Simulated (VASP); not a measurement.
# LaSi3Ir (I4mm) in VASP: notebook

One crystal, LaSi3Ir, is run at these levels: PBE, RPBE, revPBE, PBE+D3(BJ), PBE+D4; tasks: relaxation of cell and atoms.

Everything below comes from runs of VASP 6.6.1. Logs are shortened: lines on timing, memory, paths and dates and some standing lists are left out, and cuts for length are marked.

### Step 1. Starting point

Symmetry: I4mm, No. 107, tetragonal system. The conventional cell has a = 4.278 Å, b = 4.278 Å, c = 9.830 Å, α = 90.00°, β = 90.00°, γ = 90.00°. Around Ir (site symmetry 4mm) lie 5 Si at 2.38 to 2.40 Å. Around La (site symmetry 4mm) lie 12 Si at 3.15 to 3.34 Å and 5 Ir at 3.39 Å. Si (site symmetry 4mm) is surrounded by 1 Ir at 2.40 Å and 4 Si at 2.60 Å. Si (site symmetry 2mm) is surrounded by 2 Ir at 2.38 Å and 2 Si at 2.60 Å.

### Step 2. Relaxation of cell and atoms, PBE, target pressure 30 GPa, at which the enthalpy is minimised

File INCAR:

```
PREC     = Accurate       # precision mode
ENCUT    = 600            # plane-wave cutoff, eV
EDIFF    = 1E-7           # SCF threshold, eV
ISMEAR   = -1             # smearing method
SIGMA    = 0.05           # smearing width, eV
LREAL    = F              # projectors in reciprocal space
LASPH    = T              # aspherical terms in the spheres
NELM     = 80             # most SCF steps
ALGO     = Normal         # electronic algorithm
ISIF     = 3              # what is computed and relaxed
LWAVE    = F              # write WAVECAR
LCHARG   = F              # write CHGCAR
GGA      = PE             # functional
IBRION   = 2              # ionic algorithm
NSW      = 40             # ionic steps
EDIFFG   = -0.01          # ionic threshold
PSTRESS  = 300
```

File KPOINTS:

```
regular mesh
0
Gamma
  7 7 7
```

File POSCAR:

```
LaSi3Ir
1.0
   -2.1390000000      2.1390000000      4.9150000000
    2.1390000000     -2.1390000000      4.9150000000
    2.1390000000      2.1390000000     -4.9150000000
Ir La Si
1 1 3
Direct
    0.6553000000      0.6553000000      0.0000000000
    0.0000000000      0.0000000000      0.0000000000
    0.4112000000      0.4112000000      0.0000000000
    0.2615000000      0.7615000000      0.5000000000
    0.7615000000      0.2615000000      0.5000000000
```

Potentials or basis: VASP PAW PBE potentials, release 64 (Ir, La, Si).

Launch:

```bash
$ cat potpaw_PBE.64/Ir/POTCAR potpaw_PBE.64/La/POTCAR potpaw_PBE.64/Si/POTCAR > POTCAR
$ mpirun -np 1 vasp_std > vasp.out
```

OUTCAR:

```text
PREC = Accurate
   ENCUT = 600
   EDIFF = 1E-7
   ISMEAR = -1
   LREAL = F
   LASPH = T
   NELM = 80
   ISIF = 3
   GGA = PE
   IBRION = 2
   NSW = 40
   EDIFFG = -0.01
   PSTRESS = 300

 ion  position               nearest neighbor table
   1  0.655  0.655  0.000-   4 2.38   5 2.38   4 2.38   5 2.38   3 2.40   2 3.39   2 3.39   2 3.39
                             2 3.39   2 3.39
   2  0.000  0.000  0.000-   3 3.15   3 3.15   3 3.15   3 3.15   5 3.17   5 3.17   4 3.17   4 3.17
                             5 3.34   4 3.34   5 3.34   4 3.34   1 3.39   1 3.39   1 3.39   1 3.39
   3  0.411  0.411  0.000-   1 2.40   4 2.60   5 2.60   4 2.60   5 2.60   2 3.15   2 3.15   2 3.15
                             2 3.15
   4  0.261  0.761  0.500-   1 2.38   1 2.38   3 2.60   3 2.60   5 3.03   5 3.03   5 3.03   5 3.03
                             2 3.17   2 3.17   2 3.34   2 3.34
   5  0.761  0.261  0.500-   1 2.38   1 2.38   3 2.60   3 2.60   4 3.03   4 3.03   4 3.03   4 3.03
                             2 3.17   2 3.17   2 3.34   2 3.34

  LATTYP: Found a body centered tetragonal cell.
 ALAT       =     4.2780000000
 C/A-ratio  =     2.2978027115

  Lattice vectors:

 A1 = (  -2.1390000000,   2.1390000000,   4.9150000000)
 A2 = (   2.1390000000,  -2.1390000000,   4.9150000000)
 A3 = (   2.1390000000,   2.1390000000,  -4.9150000000)

Analysis of symmetry for initial positions (statically):
=====================================================================
 Subroutine PRICEL returns:
 Original cell was already a primitive cell.

 Routine SETGRP: Setting up the symmetry group for a
 body centered tetragonal supercell.

 Subroutine GETGRP returns: Found  8 space group operations
 (whereof  8 operations were pure point group operations)
 out of a pool of 16 trial point group operations.

The static configuration has the point symmetry C_4v.

Analysis of symmetry for dynamics (positions and initial velocities):
=====================================================================
 Subroutine PRICEL returns:
 Original cell was already a primitive cell.

 Routine SETGRP: Setting up the symmetry group for a
 body centered tetragonal supercell.

 Subroutine GETGRP returns: Found  8 space group operations
 (whereof  8 operations were pure point group operations)
 out of a pool of 16 trial point group operations.

The dynamic configuration has the point symmetry C_4v.

 Subroutine INISYM returns: Found  8 space group operations
 (whereof  8 operations are pure point group operations),
 and found     1 'primitive' translations

----------------------------------------------------------------------------------------

                                     Primitive cell

  volume of cell :      89.9508

  direct lattice vectors                    reciprocal lattice vectors
    -2.139000000  2.139000000  4.915000000     0.000000000  0.233754091  0.101729400
     2.139000000 -2.139000000  4.915000000     0.233754091  0.000000000  0.101729400
     2.139000000  2.139000000 -4.915000000     0.233754091  0.233754091  0.000000000

  length of vectors
     5.771296821  5.771296821  5.771296821     0.254931061  0.254931061  0.330578205

  position of ions in fractional coordinates (direct lattice)
     0.655300000  0.655300000  0.000000000
     0.000000000  0.000000000  0.000000000
     0.411200000  0.411200000  0.000000000
     0.261500000  0.761500000  0.500000000
     0.761500000  0.261500000  0.500000000

  ion indices of the primitive-cell ions
   primitive index   ion index
                 1           1
                 2           2
                 3           3
                 4           4
                 5           5

----------------------------------------------------------------------------------------

 KPOINTS: regular mesh

Automatic generation of k-mesh.
 Grid dimensions read from file:
 generate k-points for:    7    7    7

 Generating k-lattice:

  Cartesian coordinates                     Fractional coordinates (reciprocal lattice)
     0.000000000  0.033393442  0.014532771     0.142857143  0.000000000 -0.000000000
     0.033393442  0.000000000  0.014532771     0.000000000  0.142857143 -0.000000000
     0.033393442  0.033393442  0.000000000     0.000000000  0.000000000  0.142857143

  Length of vectors
     0.036418723  0.036418723  0.047225458

  Shift w.r.t. Gamma in fractional coordinates (k-lattice)
     0.000000000  0.000000000  0.000000000

 Subroutine IBZKPT returns following result:
 ===========================================

 Found     40 irreducible k-points:

 Following reciprocal coordinates:
            Coordinates               Weight
  0.000000  0.000000  0.000000      1.000000
  0.142857  0.000000 -0.000000      8.000000
  0.285714  0.000000 -0.000000      8.000000
  0.428571  0.000000 -0.000000      8.000000
  0.142857  0.142857 -0.000000      8.000000
  0.285714  0.142857  0.000000     16.000000
[... 16 lines left out ...]
 -0.142857  0.285714  0.142857      8.000000
 -0.428571  0.428571  0.142857      8.000000
 [... further k-points ...]
   k-points           NKPTS =     40   k-points in BZ     NKDIM =     40   number of bands    NBANDS=     20
   number of dos      NEDOS =    301   number of ions     NIONS =      5
   total plane-waves  NPLWV = 110592
   dimension x,y,z NGX =    48 NGY =   48 NGZ =   48
   dimension x,y,z NGXF=    96 NGYF=   96 NGZF=   96
   ions per type =               1   1   3
   NGX,Y,Z   is equivalent  to a cutoff of  13.83, 13.83, 13.83 a.u.
   NGXF,Y,Z  is equivalent  to a cutoff of  27.65, 27.65, 27.65 a.u.
 SYSTEM =  unknown system
   PREC   = accura    normal or accurate (medium, high low for compatibility)
   ISTART =      0    job   : 0-new  1-cont  2-samecut
   ICHARG =      2    charge: 1-file 2-atom 10-const
   ISPIN  =      1    spin polarized calculation?
   LNONCOLLINEAR =      F non collinear calculations
   LSORBIT =      F    spin-orbit coupling
   LASPH  =      T    aspherical Exc in radial PAW
   ENCUT  =  600.0 eV  44.10 Ry    6.64 a.u.  11.53 11.53 11.53*2*pi/ulx,y,z
   NELM   =     80;   NELMIN=  2; NELMDL= -5     # of ELM steps
   EDIFF  = 0.1E-06   stopping-criterion for ELM
   LREAL  =      F    real-space projection
   EDIFFG = -.1E-01   stopping-criterion for IOM
   NSW    =     40    number of steps for IOM
   IBRION =      2    ionic relax: 0-MD 1-quasi-New 2-CG
   NFREE  =      1    steps in history (QN), initial steepest desc. (CG)
   ISIF   =      3    stress and relaxation
   ISYM   =      2    0-nonsym 1-usesym 2-fastsym
   POTIM  = 0.5000    time-step for ionic-motion
   TEBEG  =    0.0;   TEEND  =   0.0 temperature during run
   PSTRESS=  300.0 pullay stress
   NELECT =      32.0000    total number of electrons
   NUPDOWN=      -1.0000    fix difference up-down
   EMIN   =  10.00;   EMAX   =-10.00  energy-range for DOS
   EFERMI =   0.00;   METHOD = LEGACY
   ISMEAR =    -1;   SIGMA  =   0.05  broadening in eV -4-tet -1-fermi 0-gaus
   EFERMI_NEDOS =   21; number of points for ismear=-14 and -15
   IALGO  =     38    algorithm
   IMIX   =      4    mixing-type and parameters
     AMIX     =   0.40;   BMIX     =  1.00
     AMIX_MAG =   1.60;   BMIX_MAG =  1.00
  volume/ion in A,a.u.               =      17.99       121.40
  Fermi-wavevector in a.u.,A,eV,Ry     =   1.159996  2.192074 18.307871  1.345591
  Thomas-Fermi vector in A             =   2.296583
   LORBIT       =      0    0 simple, 1 ext, 2 COOP (PROOUT), +10 PAW based schemes
   GGA     = PE    functional components
   LHFCALC =     F    Hartree Fock is set to
   AEXX    =    0.0000 exact exchange contribution
   IVDW    =     0    specifies the selected vdW correction
   LEPSILON=     F    determine dielectric tensor
   LRPA    =     F    only Hartree local field effects (RPA)
 conjugate gradient relaxation of ions
 non-spin polarized calculation
  energy-cutoff  :      600.00
  volume of cell :       89.95
 maximum number of plane-waves:      3026
 NGX is ok and might be reduce to    48
   NGX = 23   NGY = 23   NGZ = 23

--------------------------------------- Ionic step        1  -------------------------------------------

 number of electron      32.0000000 magnetization

 Free energy of the ion-electron system (eV)
  ---------------------------------------------------
  ext. energy  EPLUGINS =         0.00000000
  ---------------------------------------------------
  free energy    TOTEN  =       -34.29415855 eV

  energy without entropy =      -34.28148371  energy(sigma->0) =      -34.28782113

 E-fermi :   9.5261     XC(G=0): -11.2001

 val. band max:        9.5047821950   @ k =   0.4286   0.0000  -0.0000
 cond. band min:       9.5399207431   @ k =  -0.4286   0.4286   0.4286
 fundamental gap:      0.0351385481
 Fermi energy:         9.5261021826

 k-point     1 :       0.0000    0.0000    0.0000
  band No.  band energies     occupation
      1     -22.7860      2.00000
      2      -6.7771      2.00000
      3      -6.5133      2.00000
      4      -6.5133      2.00000
      5      -2.3096      2.00000
      6       2.7580      2.00000
[... 541 lines left out ...]
     19      11.7289      0.00000
     20      11.7995      0.00000

 [... further k-points ...]

------------------------ aborting loop because EDIFF is reached ----------------------------------------

  FORCE on cell =-STRESS in cart. coord.  units (eV):
  Direction    XX          YY          ZZ          XY          YZ          ZX
  --------------------------------------------------------------------------------------
  -------------------------------------------------------------------------------------
  Total        1.4396817      1.4396817      1.1744049      0.0000000      0.0000000      0.0000000
  in kB       25.6431867     25.6431867     20.9181533      0.0000000      0.0000000      0.0000000
  external PRESSURE =    -275.9318245 kB  Pullay stress =     300.0000000 kB
[... 106 lines left out ...]
  energy  without entropy=      -33.4564056499  energy(sigma->0) =      -33.46119703

  enthalpy is  TOTEN    =       -18.5762413816 eV   P V=       14.8897470245

[... ionic steps 4 to 13 ...]

--------------------------------------- Ionic step       14  -------------------------------------------

 number of electron      32.0000000 magnetization

------------------------ aborting loop because EDIFF is reached ----------------------------------------
[... 77 lines left out ...]
--------------------------------------- Ionic step       16  -------------------------------------------

 number of electron      32.0000000 magnetization

 Free energy of the ion-electron system (eV)
  ---------------------------------------------------
  ext. energy  EPLUGINS =         0.00000000
  ---------------------------------------------------
  free energy    TOTEN  =       -33.18529440 eV

  energy without entropy =      -33.17786426  energy(sigma->0) =      -33.18157933

 E-fermi :  11.5328     XC(G=0): -11.9063

 val. band max:       11.4697275348   @ k =  -0.1429  -0.4286   0.1429
 cond. band min:      11.5677712542   @ k =  -0.1429   0.1429   0.0000
 fundamental gap:      0.0980437194
 Fermi energy:        11.5328158570

 k-point     1 :       0.0000    0.0000    0.0000
  band No.  band energies     occupation
      1     -20.3767      2.00000
      2      -4.7082      2.00000
      3      -4.2064      2.00000
      4      -4.2064      2.00000
      5      -1.4038      2.00000
      6       4.4691      2.00000
[... 541 lines left out ...]
     19      14.1046      0.00000
     20      14.2651      0.00000

 [... further k-points ...]

------------------------ aborting loop because EDIFF is reached ----------------------------------------

  FORCE on cell =-STRESS in cart. coord.  units (eV):
  Direction    XX          YY          ZZ          XY          YZ          ZX
  --------------------------------------------------------------------------------------
  -------------------------------------------------------------------------------------
  Total       14.4419210     14.4419210     14.4387697      0.0000000      0.0000000      0.0000000
  in kB      299.2030995    299.2030995    299.1378113      0.0000000      0.0000000      0.0000000
  external PRESSURE =      -0.8186632 kB  Pullay stress =     300.0000000 kB
[... 24 lines left out ...]
  energy  without entropy=      -33.1778642623  energy(sigma->0) =      -33.18157933

  enthalpy is  TOTEN    =       -18.7049086384 eV   P V=       14.4803857633

 reached required accuracy - stopping structural energy minimisation
```

It took 24 min on 1 thread of Intel Xeon Platinum 8488C (Sapphire Rapids), shared host; peak memory 0.44 GiB.

What came out:

```yaml
Free_energy: -33.1853 eV
Relaxed_volume: 15.47 Å³/atom
Relaxed_cell: a = 5.522 Å, b = 5.522 Å, c = 5.522 Å, α = 137.02°, β = 137.02°, γ = 62.41°
Space_group_after_relaxing_to_0.05_Å: I4mm (No. 107)
Energy_change_on_relaxing_the_enthalpy_is_what_falls: +221.8 meV/atom
Ionic_steps: 16
Pressure_after_relaxing: 29.9 GPa
Largest_force_after_relaxing: 0.009 eV/Å
Band_gap_on_the_k_mesh: none (metal or under the smearing width)
```

Forces on the atoms (eV/Å):
```
Ir   0.000  0.000  0.002
La   0.000  0.000 -0.006
Si   0.000  0.000  0.009
Si   0.000  0.000 -0.002
Si   0.000  0.000 -0.002
```

The path:
```tsv
step	energy change (eV)	largest force (eV/Å)	pressure (GPa)	volume (Å³)
1	0.0000	0.4509	2.41	89.95
2	14.1775	4.5992	194.17	55.34
3	0.8282	1.2331	25.58	79.52
4	1.0066	1.3222	28.87	78.46
5	1.0843	1.3590	30.22	78.04
6	1.1154	0.4895	30.31	77.36
7	1.1220	0.4768	30.35	77.33
8	1.0766	0.3557	29.12	77.53
9	1.0873	0.1639	29.52	77.46
10	1.1609	0.0788	30.83	77.06
11	1.1323	0.0818	30.32	77.21
12	1.1071	0.0382	29.88	77.34
13	1.1134	0.0212	29.98	77.31
14	1.1148	0.0163	30.01	77.30
15	1.1173	0.0088	30.08	77.29
16	1.1089	0.0088	29.92	77.33
```

Final structure:
```xyz
5
Lattice="-2.0232 2.0232 4.7232 2.0232 -2.0232 4.7232 2.0232 2.0232 -4.7232" Properties=species:S:1:pos:R:3 pbc="T T T"
Ir    0.0000    0.0000    6.1237
La    0.0000    0.0000    0.0243
Si    2.0232    2.0232   -0.8866
Si    2.0232    0.0000    2.5152
Si    0.0000    2.0232    2.5152
```

Caveat: the cell is relaxed towards a set pressure, so the enthalpy falls and the energy may rise. The run has no spin-orbit coupling, so splittings on Ir, La are missing.

[end of part 1 of 2]
